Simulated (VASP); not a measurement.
# Pb4C in VASP: single point with PBEsol

Aim: the single point of Pb4C with PBEsol.

Program: VASP 6.6.1. These are calculated values, not measurements. Logs are shortened: lines on timing, memory, paths and dates and some standing lists are left out, and cuts for length are marked.

## Step 1: The cell of the first run

The cell holds a slab with vacuum, 5 atoms: a = 3.472 Å, b = 3.472 Å, c = 27.591 Å, α = 90.00°, β = 90.00°, γ = 120.00°.

## Step 2: Single point, PBEsol

Input file INCAR:

```
PREC = Accurate
ENCUT = 520
EDIFF = 1E-6
ISMEAR = 0
SIGMA = 0.1
LREAL = False
LASPH = True
NELM = 80
ALGO = Normal
ISIF = 2
LWAVE = False
LCHARG = False
LDIPOL = True
IDIPOL = 3
DIPOL = 0.5 0.5 0.510
GGA = PS
NBANDS = 38
```

Input file KPOINTS:

```
Automatic mesh
0
Gamma
  9 9 1
```

Input file POSCAR:

```
Pb4C
1.0
    3.4721652883      0.0000000000      0.0000000000
   -1.7360826441      3.0069833458      0.0000000000
    0.0000000000      0.0000000000     27.5908227320
Pb C
4 1
Direct
    0.6666666667      0.3333333333      0.3080734519
    0.3333333333      0.6666666667      0.4118618603
    0.6666666667      0.3333333333      0.5186604416
    0.3333333333      0.6666666667      0.6160008606
    0.3333333333      0.6666666667      0.6970444167
```

Potentials or basis: VASP PAW PBE potentials, release 64 (Pb_d, C).

Launch:

```
$ cat potpaw_PBE.64/Pb_d/POTCAR potpaw_PBE.64/C/POTCAR > POTCAR
$ mpirun -np 1 vasp_std > vasp.out
```

OUTCAR:

```text
PREC = Accurate
   ENCUT = 520
   EDIFF = 1E-6
   ISMEAR = 0
   LREAL = False
   LASPH = True
   NELM = 80
   ISIF = 2
   GGA = PS

 ion  position               nearest neighbor table
   1  0.667  0.333  0.308-   2 3.50   2 3.50   2 3.50
   2  0.333  0.667  0.412-   1 3.50   1 3.50   1 3.50   3 3.56   3 3.56   3 3.56
   3  0.667  0.333  0.519-   4 3.35   4 3.35   4 3.35   2 3.56   2 3.56   2 3.56
   4  0.333  0.667  0.616-   5 2.24   3 3.35   3 3.35   3 3.35
   5  0.333  0.667  0.697-   4 2.24

  LATTYP: Found a hexagonal cell.
 ALAT       =     3.4721652883
 C/A-ratio  =     7.9462872418

  Lattice vectors:

 A1 = (   3.4721652883,   0.0000000000,   0.0000000000)
 A2 = (  -1.7360826441,   3.0069833458,   0.0000000000)
 A3 = (   0.0000000000,   0.0000000000,  27.5908227320)

Analysis of symmetry for initial positions (statically):
=====================================================================
 Subroutine PRICEL returns:
 Original cell was already a primitive cell.

 Routine SETGRP: Setting up the symmetry group for a
 hexagonal supercell.

 Subroutine GETGRP returns: Found  6 space group operations
 (whereof  6 operations were pure point group operations)
 out of a pool of 24 trial point group operations.

The static configuration has the point symmetry C_3v.

Analysis of symmetry for dynamics (positions and initial velocities):
=====================================================================
 Subroutine PRICEL returns:
 Original cell was already a primitive cell.

 Routine SETGRP: Setting up the symmetry group for a
 hexagonal supercell.

 Subroutine GETGRP returns: Found  6 space group operations
 (whereof  6 operations were pure point group operations)
 out of a pool of 24 trial point group operations.

The dynamic configuration has the point symmetry C_3v.

 Subroutine INISYM returns: Found  6 space group operations
 (whereof  6 operations are pure point group operations),
 and found     1 'primitive' translations

----------------------------------------------------------------------------------------

                                     Primitive cell

  volume of cell :     288.0687

  direct lattice vectors                    reciprocal lattice vectors
     3.472165288  0.000000000  0.000000000     0.288004722  0.166279604  0.000000000
    -1.736082644  3.006983346  0.000000000     0.000000000  0.332559208  0.000000000
     0.000000000  0.000000000 27.590822732     0.000000000  0.000000000  0.036243936

  length of vectors
     3.472165288  3.472165288 27.590822732     0.332559208  0.332559208  0.036243936

  position of ions in fractional coordinates (direct lattice)
     0.666666667  0.333333333  0.308073452
     0.333333333  0.666666667  0.411861860
     0.666666667  0.333333333  0.518660442
     0.333333333  0.666666667  0.616000861
     0.333333333  0.666666667  0.697044417

  ion indices of the primitive-cell ions
   primitive index   ion index
                 1           1
                 2           2
                 3           3
                 4           4
                 5           5

----------------------------------------------------------------------------------------

 KPOINTS: Automatic mesh

Automatic generation of k-mesh.
 Grid dimensions read from file:
 generate k-points for:    9    9    1

 Generating k-lattice:

  Cartesian coordinates                     Fractional coordinates (reciprocal lattice)
     0.032000525  0.018475512  0.000000000     0.111111111 -0.000000000  0.000000000
     0.000000000  0.036951023  0.000000000     0.000000000  0.111111111  0.000000000
     0.000000000  0.000000000  0.036243936     0.000000000  0.000000000  1.000000000

  Length of vectors
     0.036951023  0.036951023  0.036243936

  Shift w.r.t. Gamma in fractional coordinates (k-lattice)
     0.000000000  0.000000000  0.000000000

 Subroutine IBZKPT returns following result:
 ===========================================

 Found     12 irreducible k-points:

 Following reciprocal coordinates:
            Coordinates               Weight
  0.000000  0.000000  0.000000      1.000000
  0.111111  0.000000  0.000000      6.000000
  0.222222  0.000000  0.000000      6.000000
  0.333333  0.000000  0.000000      6.000000
  0.444444  0.000000  0.000000      6.000000
  0.111111  0.111111  0.000000      6.000000
  0.222222  0.111111  0.000000     12.000000
  0.333333  0.111111  0.000000     12.000000
  0.444444  0.111111  0.000000      6.000000
  0.222222  0.222222  0.000000      6.000000
  0.333333  0.222222  0.000000     12.000000
  0.333333  0.333333  0.000000      2.000000
   k-points           NKPTS =     12   k-points in BZ     NKDIM =     12   number of bands    NBANDS=     38
   number of dos      NEDOS =    301   number of ions     NIONS =      5
   total plane-waves  NPLWV = 164640
   dimension x,y,z NGX =    28 NGY =   28 NGZ =  210
   dimension x,y,z NGXF=    56 NGYF=   56 NGZF=  420
   ions per type =               4   1
   NGX,Y,Z   is equivalent  to a cutoff of  13.41, 13.41, 12.65 a.u.
   NGXF,Y,Z  is equivalent  to a cutoff of  26.81, 26.81, 25.31 a.u.
 SYSTEM =  unknown system
   PREC   = accura    normal or accurate (medium, high low for compatibility)
   ISTART =      0    job   : 0-new  1-cont  2-samecut
   ICHARG =      2    charge: 1-file 2-atom 10-const
   ISPIN  =      1    spin polarized calculation?
   LNONCOLLINEAR =      F non collinear calculations
   LSORBIT =      F    spin-orbit coupling
   LASPH  =      T    aspherical Exc in radial PAW
   ENCUT  =  520.0 eV  38.22 Ry    6.18 a.u.   6.46  6.46 51.30*2*pi/ulx,y,z
   NELM   =     80;   NELMIN=  2; NELMDL= -5     # of ELM steps
   EDIFF  = 0.1E-05   stopping-criterion for ELM
   LREAL  =      F    real-space projection
   EDIFFG = 0.1E-04   stopping-criterion for IOM
   NSW    =      0    number of steps for IOM
   IBRION =     -1    ionic relax: 0-MD 1-quasi-New 2-CG
   NFREE  =      0    steps in history (QN), initial steepest desc. (CG)
   ISIF   =      2    stress and relaxation
   ISYM   =      2    0-nonsym 1-usesym 2-fastsym
   POTIM  = 0.5000    time-step for ionic-motion
   TEBEG  =    0.0;   TEEND  =   0.0 temperature during run
   PSTRESS=    0.0 pullay stress
   NELECT =      60.0000    total number of electrons
   NUPDOWN=      -1.0000    fix difference up-down
   EMIN   =  10.00;   EMAX   =-10.00  energy-range for DOS
   EFERMI =   0.00;   METHOD = LEGACY
   ISMEAR =     0;   SIGMA  =   0.10  broadening in eV -4-tet -1-fermi 0-gaus
   EFERMI_NEDOS =   21; number of points for ismear=-14 and -15
   IALGO  =     38    algorithm
   IMIX   =      4    mixing-type and parameters
     AMIX     =   0.40;   BMIX     =  1.00
     AMIX_MAG =   1.60;   BMIX_MAG =  1.00
  volume/ion in A,a.u.               =      57.61       388.80
  Fermi-wavevector in a.u.,A,eV,Ry     =   0.970420  1.833829 12.812819  0.941716
  Thomas-Fermi vector in A             =   2.100554
   LORBIT       =      0    0 simple, 1 ext, 2 COOP (PROOUT), +10 PAW based schemes
   GGA     = PS    functional components
   LHFCALC =     F    Hartree Fock is set to
   AEXX    =    0.0000 exact exchange contribution
   IVDW    =     0    specifies the selected vdW correction
   LEPSILON=     F    determine dielectric tensor
   LRPA    =     F    only Hartree local field effects (RPA)
 non-spin polarized calculation
 Gauss-broadening in eV      SIGMA  =   0.10
  energy-cutoff  :      520.00
  volume of cell :      288.07
 maximum number of plane-waves:      7819
 NGX is ok and might be reduce to    28
   NGX = 13   NGY = 13   NGZ =103

 dipolmoment           0.000000      0.000000     -0.000016 electrons x Angstroem

 number of electron      60.0000002 magnetization

 dipolmoment           0.000000      0.000000      0.175169 electrons x Angstroem

 Free energy of the ion-electron system (eV)
  ---------------------------------------------------
  ext. energy  EPLUGINS =         0.00000000
  ---------------------------------------------------
  free energy    TOTEN  =       -18.51998830 eV

  energy without entropy =      -18.50357516  energy(sigma->0) =      -18.51178173

 E-fermi :   0.2770     XC(G=0):  -5.3141

 val. band max:        0.1741459953   @ k =   0.3333   0.2222   0.0000
 cond. band min:       0.3419603683   @ k =   0.1111   0.1111   0.0000
 fundamental gap:      0.1678143730
 Fermi energy:         0.2770411234

 k-point     1 :       0.0000    0.0000    0.0000
  band No.  band energies     occupation
      1     -16.9254      2.00000
      2     -16.8782      2.00000
      3     -16.8782      2.00000
      4     -16.8379      2.00000
      5     -16.7868      2.00000
      6     -16.7856      2.00000
[... 30 lines left out ...]
     37       6.7067      0.00000
     38       6.7068      0.00000

 k-point     2 :       0.1111    0.0000    0.0000
  band No.  band energies     occupation
      1     -16.9189      2.00000
      2     -16.8811      2.00000
      3     -16.8479      2.00000
      4     -16.8284      2.00000
      5     -16.7862      2.00000
      6     -16.7757      2.00000
[... 30 lines left out ...]
     37       5.6477      0.00000
     38       6.0332      0.00000

 k-point     3 :       0.2222    0.0000    0.0000
  band No.  band energies     occupation
      1     -16.9460      2.00000
      2     -16.8631      2.00000
      3     -16.8330      2.00000
      4     -16.7794      2.00000
      5     -16.7776      2.00000
      6     -16.7721      2.00000
[... 30 lines left out ...]
     37       4.8144      0.00000
[... 289 lines left out ...]
 k-point    11 :       0.3333    0.2222    0.0000
  band No.  band energies     occupation
      1     -16.9145      2.00000
      2     -16.8843      2.00000
      3     -16.8456      2.00000
      4     -16.8124      2.00000
      5     -16.7346      2.00000
      6     -16.7128      2.00000
[... 30 lines left out ...]
     37       2.3535      0.00000
     38       3.4440      0.00000

 k-point    12 :       0.3333    0.3333    0.0000
  band No.  band energies     occupation
      1     -16.8882      2.00000
      2     -16.8870      2.00000
      3     -16.8234      2.00000
      4     -16.7856      2.00000
      5     -16.7565      2.00000
      6     -16.7206      2.00000
[... 30 lines left out ...]
     37       2.3389      0.00000
     38       3.0788      0.00000

------------------------ aborting loop because EDIFF is reached ----------------------------------------

 vacuum level on the upper side and lower side of the slab       (xc-potential included)         1.235        -1.732

  FORCE on cell =-STRESS in cart. coord.  units (eV):
  Direction    XX          YY          ZZ          XY          YZ          ZX
  --------------------------------------------------------------------------------------
  -------------------------------------------------------------------------------------
  Total       -1.5177496     -1.5177496     -0.8982467     -0.0000000     -0.0000000      0.0000000
  in kB       -8.4414031     -8.4414031     -4.9958585     -0.0000000     -0.0000000      0.0000000
  external PRESSURE =      -7.2928882 kB  Pullay stress =       0.0000000 kB

 VOLUME and BASIS-vectors are now :
 -----------------------------------------------------------------------------
  energy-cutoff  :      520.00
  volume of cell :      288.07
      direct lattice vectors                 reciprocal lattice vectors
     3.472165288  0.000000000  0.000000000     0.288004722  0.166279604  0.000000000
    -1.736082644  3.006983346  0.000000000     0.000000000  0.332559208  0.000000000
     0.000000000  0.000000000 27.590822732     0.000000000  0.000000000  0.036243936

 POSITION                                       TOTAL-FORCE (eV/Angst)
 -----------------------------------------------------------------------------------
      1.73608      1.00233      8.50000        -0.000000      0.000000      0.461399
     -0.00000      2.00466     11.36361         0.000000     -0.000000     -0.461775
      1.73608      1.00233     14.31027        -0.000000     -0.000000     -0.173200
     -0.00000      2.00466     16.99597        -0.000000      0.000000      0.167547
     -0.00000      2.00466     19.23203        -0.000000     -0.000000      0.006028
 -----------------------------------------------------------------------------------
    total drift:                                0.000000     -0.000000     -0.000412

  FREE ENERGIE OF THE ION-ELECTRON SYSTEM (eV)
  ---------------------------------------------------
  free  energy   TOTEN  =       -18.5199883029 eV

  energy  without entropy=      -18.5035751553  energy(sigma->0) =      -18.51178173

 vacuum level on the upper side and lower side of the slab         6.685         3.672
```

Run time: 11 min. Hardware: 1 thread of Intel Xeon 8259CL, shared host; peak memory 0.46 GiB.

Results:

| Item | Value |
| --- | --- |
| Free energy | -18.5200 eV |
| Largest force | 0.462 eV/Å |
| Band gap on the k mesh | zero (bands 30 and 31 overlap by 2.47 eV) |

Forces on the atoms (eV/Å):
```
Pb   0.000  0.000  0.461
Pb   0.000  0.000 -0.462
Pb   0.000  0.000 -0.173
Pb   0.000  0.000  0.168
C    0.000  0.000  0.006
```

Caveat: the PAW data sets were made with another functional, which shifts forces and pressure a little; spin-orbit coupling is left out, which moves the levels of the heavy elements.

The gap in the log of VASP goes by the Fermi energy; the results here count the filled bands.